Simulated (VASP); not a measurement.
# TlBi2 (P6/mmm) in VASP: single point with r2SCAN

Aim: the single point of TlBi2 with r2SCAN.

All numbers are computed with VASP 6.6.1; they aren't measurements. Logs are shortened: lines on timing, memory, paths and dates and some standing lists are left out, and cuts for length are marked.

### 1 The cell of the first run

It takes space group P6/mmm (No. 191, hexagonal). The conventional cell has a = 5.709 Å, b = 5.709 Å, c = 3.394 Å, α = 90.00°, β = 90.00°, γ = 120.00°. Tl (site symmetry 6/mmm) has 2 Tl at 3.39 Å and 12 Bi at 3.71 Å within 4.5 Å. Bi (site symmetry -6m2) has 5 Bi at 3.30 to 3.39 Å and 6 Tl at 3.71 Å within 4.3 Å.

### 2 Single point, r2SCAN

Contents of POSCAR:

```
TlBi2
1.0
    5.7086645000      0.0000000000      0.0000000000
   -2.8543322500      4.9438484800      0.0000000000
    0.0000000000      0.0000000000      3.3937555800
Tl Bi
1 2
Direct
    0.0000000000      0.0000000000      0.0000000000
    0.6666666700      0.3333333300      0.5000000000
    0.3333333300      0.6666666700      0.5000000000
```

Contents of INCAR.step1:

```
ALGO = Normal ; EDIFF = 1E-4
ENCUT = 520 ; GGA = PE
ISMEAR = -1 ; LASPH = True
LCHARG = False ; LREAL = False
LWAVE = True ; NBANDS = 28
NELM = 60 ; PREC = Accurate
SIGMA = 0.1
```

Contents of INCAR.step2:

```
ALGO = Normal ; EDIFF = 1E-6
ENCUT = 520 ; ISIF = 2
ISMEAR = -1 ; ISTART = 1
LASPH = True ; LCHARG = False
LMIXTAU = True ; LREAL = False
LWAVE = False ; METAGGA = R2SCAN
NBANDS = 28 ; NELM = 60
PREC = Accurate ; SIGMA = 0.1
```

Contents of KPOINTS:

```
k-points
0
Gamma
  6 6 8
```

Potentials or basis: VASP PAW PBE potentials, release 64 (Tl_d, Bi_d).

Started as:

```console
$ cat potpaw_PBE.64/Tl_d/POTCAR potpaw_PBE.64/Bi_d/POTCAR > POTCAR
$ cp INCAR.step1 INCAR
$ mpirun -np 1 vasp_std > vasp.out
$ cp INCAR.step2 INCAR
$ mpirun -np 1 vasp_std > vasp.out
```

OUTCAR:

```text
EDIFF = 1E-6
   ENCUT = 520
   ISIF = 2
   ISMEAR = -1
   ISTART = 1
   LASPH = True
   LREAL = False
   METAGGA = R2SCAN
   NELM = 60
   PREC = Accurate

 ion  position               nearest neighbor table
   1  0.000  0.000  0.000-   2 3.71   3 3.71   2 3.71   3 3.71   2 3.71   2 3.71   3 3.71   3 3.71
                             2 3.71   2 3.71   3 3.71   3 3.71
   2  0.667  0.333  0.500-   3 3.30   3 3.30   3 3.30   1 3.71   1 3.71   1 3.71   1 3.71   1 3.71
                             1 3.71
   3  0.333  0.667  0.500-   2 3.30   2 3.30   2 3.30   1 3.71   1 3.71   1 3.71   1 3.71   1 3.71
                             1 3.71

  LATTYP: Found a hexagonal cell.
 ALAT       =     5.7086645000
 C/A-ratio  =     0.5944920357

  Lattice vectors:

 A1 = (   5.7086645000,   0.0000000000,   0.0000000000)
 A2 = (  -2.8543322500,   4.9438484800,   0.0000000000)
 A3 = (   0.0000000000,   0.0000000000,   3.3937555800)

Analysis of symmetry for initial positions (statically):
=====================================================================
 Subroutine PRICEL returns:
 Original cell was already a primitive cell.

 Routine SETGRP: Setting up the symmetry group for a
 hexagonal supercell.

 Subroutine GETGRP returns: Found 24 space group operations
 (whereof 24 operations were pure point group operations)
 out of a pool of 24 trial point group operations.

The static configuration has the point symmetry D_6h.

Analysis of symmetry for dynamics (positions and initial velocities):
=====================================================================
 Subroutine PRICEL returns:
 Original cell was already a primitive cell.

 Routine SETGRP: Setting up the symmetry group for a
 hexagonal supercell.

 Subroutine GETGRP returns: Found 24 space group operations
 (whereof 24 operations were pure point group operations)
 out of a pool of 24 trial point group operations.

The dynamic configuration has the point symmetry D_6h.

 Subroutine INISYM returns: Found 24 space group operations
 (whereof 24 operations are pure point group operations),
 and found     1 'primitive' translations

----------------------------------------------------------------------------------------

                                     Primitive cell

  volume of cell :      95.7812

  direct lattice vectors                    reciprocal lattice vectors
     5.708664500  0.000000000  0.000000000     0.175172319  0.101135786  0.000000000
    -2.854332250  4.943848480  0.000000000     0.000000000  0.202271571  0.000000000
     0.000000000  0.000000000  3.393755580     0.000000000  0.000000000  0.294658816

  length of vectors
     5.708664500  5.708664501  3.393755580     0.202271571  0.202271571  0.294658816

  position of ions in fractional coordinates (direct lattice)
     0.000000000  0.000000000  0.000000000
     0.666666670  0.333333330  0.500000000
     0.333333330  0.666666670  0.500000000

  ion indices of the primitive-cell ions
   primitive index   ion index
                 1           1
                 2           2
                 3           3

----------------------------------------------------------------------------------------

 KPOINTS: k-points

Automatic generation of k-mesh.
 Grid dimensions read from file:
 generate k-points for:    6    6    8

 Generating k-lattice:

  Cartesian coordinates                     Fractional coordinates (reciprocal lattice)
     0.029195387  0.016855964  0.000000000     0.166666667  0.000000000  0.000000000
     0.000000000  0.033711929  0.000000000     0.000000000  0.166666667  0.000000000
     0.000000000  0.000000000  0.036832352     0.000000000  0.000000000  0.125000000

  Length of vectors
     0.033711929  0.033711929  0.036832352

  Shift w.r.t. Gamma in fractional coordinates (k-lattice)
     0.000000000  0.000000000  0.000000000

 Subroutine IBZKPT returns following result:
 ===========================================

 Found     35 irreducible k-points:

 Following reciprocal coordinates:
            Coordinates               Weight
  0.000000  0.000000  0.000000      1.000000
  0.166667  0.000000  0.000000      6.000000
  0.333333  0.000000  0.000000      6.000000
  0.500000 -0.000000  0.000000      3.000000
  0.166667  0.166667  0.000000      6.000000
  0.333333  0.166667  0.000000     12.000000
[... 16 lines left out ...]
  0.166667  0.000000  0.375000     12.000000
  0.333333  0.000000  0.375000     12.000000
 [... further k-points ...]
   k-points           NKPTS =     35   k-points in BZ     NKDIM =     35   number of bands    NBANDS=     28
   number of dos      NEDOS =    301   number of ions     NIONS =      3
   total plane-waves  NPLWV =  49392
   dimension x,y,z NGX =    42 NGY =   42 NGZ =   28
   dimension x,y,z NGXF=    84 NGYF=   84 NGZF=   56
   ions per type =               1   2
   NGX,Y,Z   is equivalent  to a cutoff of  12.23, 12.23, 13.72 a.u.
   NGXF,Y,Z  is equivalent  to a cutoff of  24.46, 24.46, 27.43 a.u.
 SYSTEM =  unknown system
   PREC   = accura    normal or accurate (medium, high low for compatibility)
   ISTART =      1    job   : 0-new  1-cont  2-samecut
   ICHARG =      0    charge: 1-file 2-atom 10-const
   ISPIN  =      1    spin polarized calculation?
   LNONCOLLINEAR =      F non collinear calculations
   LSORBIT =      F    spin-orbit coupling
   LASPH  =      T    aspherical Exc in radial PAW
   ENCUT  =  520.0 eV  38.22 Ry    6.18 a.u.  10.61 10.61  6.31*2*pi/ulx,y,z
   NELM   =     60;   NELMIN=  2; NELMDL=  0     # of ELM steps
   EDIFF  = 0.1E-05   stopping-criterion for ELM
   LREAL  =      F    real-space projection
   EDIFFG = 0.1E-04   stopping-criterion for IOM
   NSW    =      0    number of steps for IOM
   IBRION =     -1    ionic relax: 0-MD 1-quasi-New 2-CG
   NFREE  =      0    steps in history (QN), initial steepest desc. (CG)
   ISIF   =      2    stress and relaxation
   ISYM   =      2    0-nonsym 1-usesym 2-fastsym
   POTIM  = 0.5000    time-step for ionic-motion
   TEBEG  =    0.0;   TEEND  =   0.0 temperature during run
   PSTRESS=    0.0 pullay stress
   NELECT =      43.0000    total number of electrons
   NUPDOWN=      -1.0000    fix difference up-down
   EMIN   =  10.00;   EMAX   =-10.00  energy-range for DOS
   EFERMI =   0.00;   METHOD = LEGACY
   ISMEAR =    -1;   SIGMA  =   0.10  broadening in eV -4-tet -1-fermi 0-gaus
   EFERMI_NEDOS =   21; number of points for ismear=-14 and -15
   IALGO  =     38    algorithm
   IMIX   =      4    mixing-type and parameters
     AMIX     =   0.40;   BMIX     =  1.00
     AMIX_MAG =   1.60;   BMIX_MAG =  1.00
  volume/ion in A,a.u.               =      31.93       215.45
  Fermi-wavevector in a.u.,A,eV,Ry     =   1.253538  2.368844 21.379624  1.571358
  Thomas-Fermi vector in A             =   2.387386
   LORBIT       =      0    0 simple, 1 ext, 2 COOP (PROOUT), +10 PAW based schemes
   METAGGA = R2SCAN    functional components
   LHFCALC =     F    Hartree Fock is set to
   AEXX    =    0.0000 exact exchange contribution
   IVDW    =     0    specifies the selected vdW correction
   LEPSILON=     F    determine dielectric tensor
   LRPA    =     F    only Hartree local field effects (RPA)
 non-spin polarized calculation
  energy-cutoff  :      520.00
  volume of cell :       95.78
 maximum number of plane-waves:      2641
   NGX = 21   NGY = 21   NGZ = 13

 number of electron      42.9999997 magnetization

 Free energy of the ion-electron system (eV)
  ---------------------------------------------------
  ext. energy  EPLUGINS =         0.00000000
  ---------------------------------------------------
  free energy    TOTEN  =      -170.13901019 eV

  energy without entropy =     -170.08703312  energy(sigma->0) =     -170.11302166

 E-fermi :   7.0306     XC(G=0): -10.6462

 val. band max:        7.0273988571   @ k =   0.5000  -0.0000   0.2500
 cond. band min:       7.0360672553   @ k =   0.5000  -0.0000   0.1250
 fundamental gap:      0.0086683982
 Fermi energy:         7.0306259124

 k-point     1 :       0.0000    0.0000    0.0000
  band No.  band energies     occupation
      1     -16.8187      2.00000
      2     -16.7319      2.00000
      3     -16.7319      2.00000
      4     -16.7101      2.00000
      5     -16.6493      2.00000
      6     -16.6493      2.00000
[... 20 lines left out ...]
     27      13.8926      0.00000
     28      15.8988      0.00000

 k-point     2 :       0.1667    0.0000    0.0000
  band No.  band energies     occupation
      1     -16.8168      2.00000
      2     -16.7548      2.00000
      3     -16.7467      2.00000
      4     -16.6981      2.00000
      5     -16.6504      2.00000
      6     -16.6466      2.00000
[... 20 lines left out ...]
     27      14.0211      0.00000
     28      15.4979      0.00000

 k-point     3 :       0.3333    0.0000    0.0000
  band No.  band energies     occupation
      1     -16.8112      2.00000
      2     -16.7826      2.00000
      3     -16.7685      2.00000
      4     -16.6930      2.00000
      5     -16.6525      2.00000
      6     -16.6397      2.00000
[... 20 lines left out ...]
     27      14.3874      0.00000
     28      14.8048      0.00000

 k-point     4 :       0.5000   -0.0000    0.0000
  band No.  band energies     occupation
      1     -16.8024      2.00000
      2     -16.7997      2.00000
      3     -16.7773      2.00000
      4     -16.6926      2.00000
      5     -16.6535      2.00000
      6     -16.6350      2.00000
[... 578 lines left out ...]
     27      10.6378      0.00000
     28      12.2191      0.00000

 k-point    23 :       0.1667    0.0000    0.3750
  band No.  band energies     occupation
      1     -16.7404      2.00000
      2     -16.7352      2.00000
      3     -16.7135      2.00000
      4     -16.7090      2.00000
      5     -16.6652      2.00000
      6     -16.6503      2.00000
[... 20 lines left out ...]
     27      10.9156      0.00000
     28      12.8076      0.00000

 k-point    24 :       0.3333    0.0000    0.3750
  band No.  band energies     occupation
      1     -16.7617      2.00000
      2     -16.7526      2.00000
      3     -16.7161      2.00000
      4     -16.7014      2.00000
      5     -16.6732      2.00000
      6     -16.6584      2.00000
[... 20 lines left out ...]
     27      11.0588      0.00000
     28      13.6260      0.00000

 [... further k-points ...]

------------------------ aborting loop because EDIFF is reached ----------------------------------------

  FORCE on cell =-STRESS in cart. coord.  units (eV):
  Direction    XX          YY          ZZ          XY          YZ          ZX
  --------------------------------------------------------------------------------------
  -------------------------------------------------------------------------------------
  Total        0.1213996      0.1213996     -0.1140596     -0.0000000      0.0000000     -0.0000000
  in kB        2.0307079      2.0307079     -1.9079290     -0.0000000      0.0000000     -0.0000000
  external PRESSURE =       0.7178289 kB  Pullay stress =       0.0000000 kB

 VOLUME and BASIS-vectors are now :
 -----------------------------------------------------------------------------
  energy-cutoff  :      520.00
  volume of cell :       95.78
      direct lattice vectors                 reciprocal lattice vectors
     5.708664500  0.000000000  0.000000000     0.175172319  0.101135786  0.000000000
    -2.854332250  4.943848480  0.000000000     0.000000000  0.202271571  0.000000000
     0.000000000  0.000000000  3.393755580     0.000000000  0.000000000  0.294658816

 POSITION                                       TOTAL-FORCE (eV/Angst)
 -----------------------------------------------------------------------------------
      0.00000      0.00000      0.00000         0.000000      0.000000      0.000000
      2.85433      1.64795      1.69688         0.000000      0.000000      0.000000
     -0.00000      3.29590      1.69688        -0.000000     -0.000000     -0.000000
 -----------------------------------------------------------------------------------
    total drift:                                0.000000     -0.000000     -0.000000

  FREE ENERGIE OF THE ION-ELECTRON SYSTEM (eV)
  ---------------------------------------------------
  free  energy   TOTEN  =      -170.1390101883 eV

  energy  without entropy=     -170.0870331223  energy(sigma->0) =     -170.11302166
```

Run time: 3.9 min. Hardware: 1 thread of AMD EPYC 7R13 (Zen 3), shared host; peak memory 0.24 GiB.

What came out:

| Quantity | Value |
| --- | --- |
| Free energy | -170.1390 eV |
| Pressure | 0.1 GPa |
| Band gap on the k mesh | zero (an odd number of electrons rules out a gap without spin polarisation) |

Stress tensor (GPa, compression positive):
```
 0.20  0.00  0.00
 0.00  0.20  0.00
 0.00  0.00 -0.19
```

Levels at points of the mesh, in eV from the Fermi level:
```tsv
k point	band 20	band 21	band 22	band 23	band 24	band 25
(0.00, 0.00, 0.00)	-3.47	-1.98	-1.98	2.19	5.46	6.63
(0.50, 0.00, 0.00)	-0.75	-0.11	1.81	2.98	3.31	3.43
(0.00, 0.00, 0.50)	-2.07	-2.02	-2.02	-0.35	1.40	1.40
(0.50, 0.00, 0.50)	-2.79	-2.78	-2.55	1.39	2.21	2.27
```

Caveat: the PAW data sets were made with another functional, which shifts forces and pressure a little; spin-orbit coupling is left out, which moves the levels of the heavy elements.
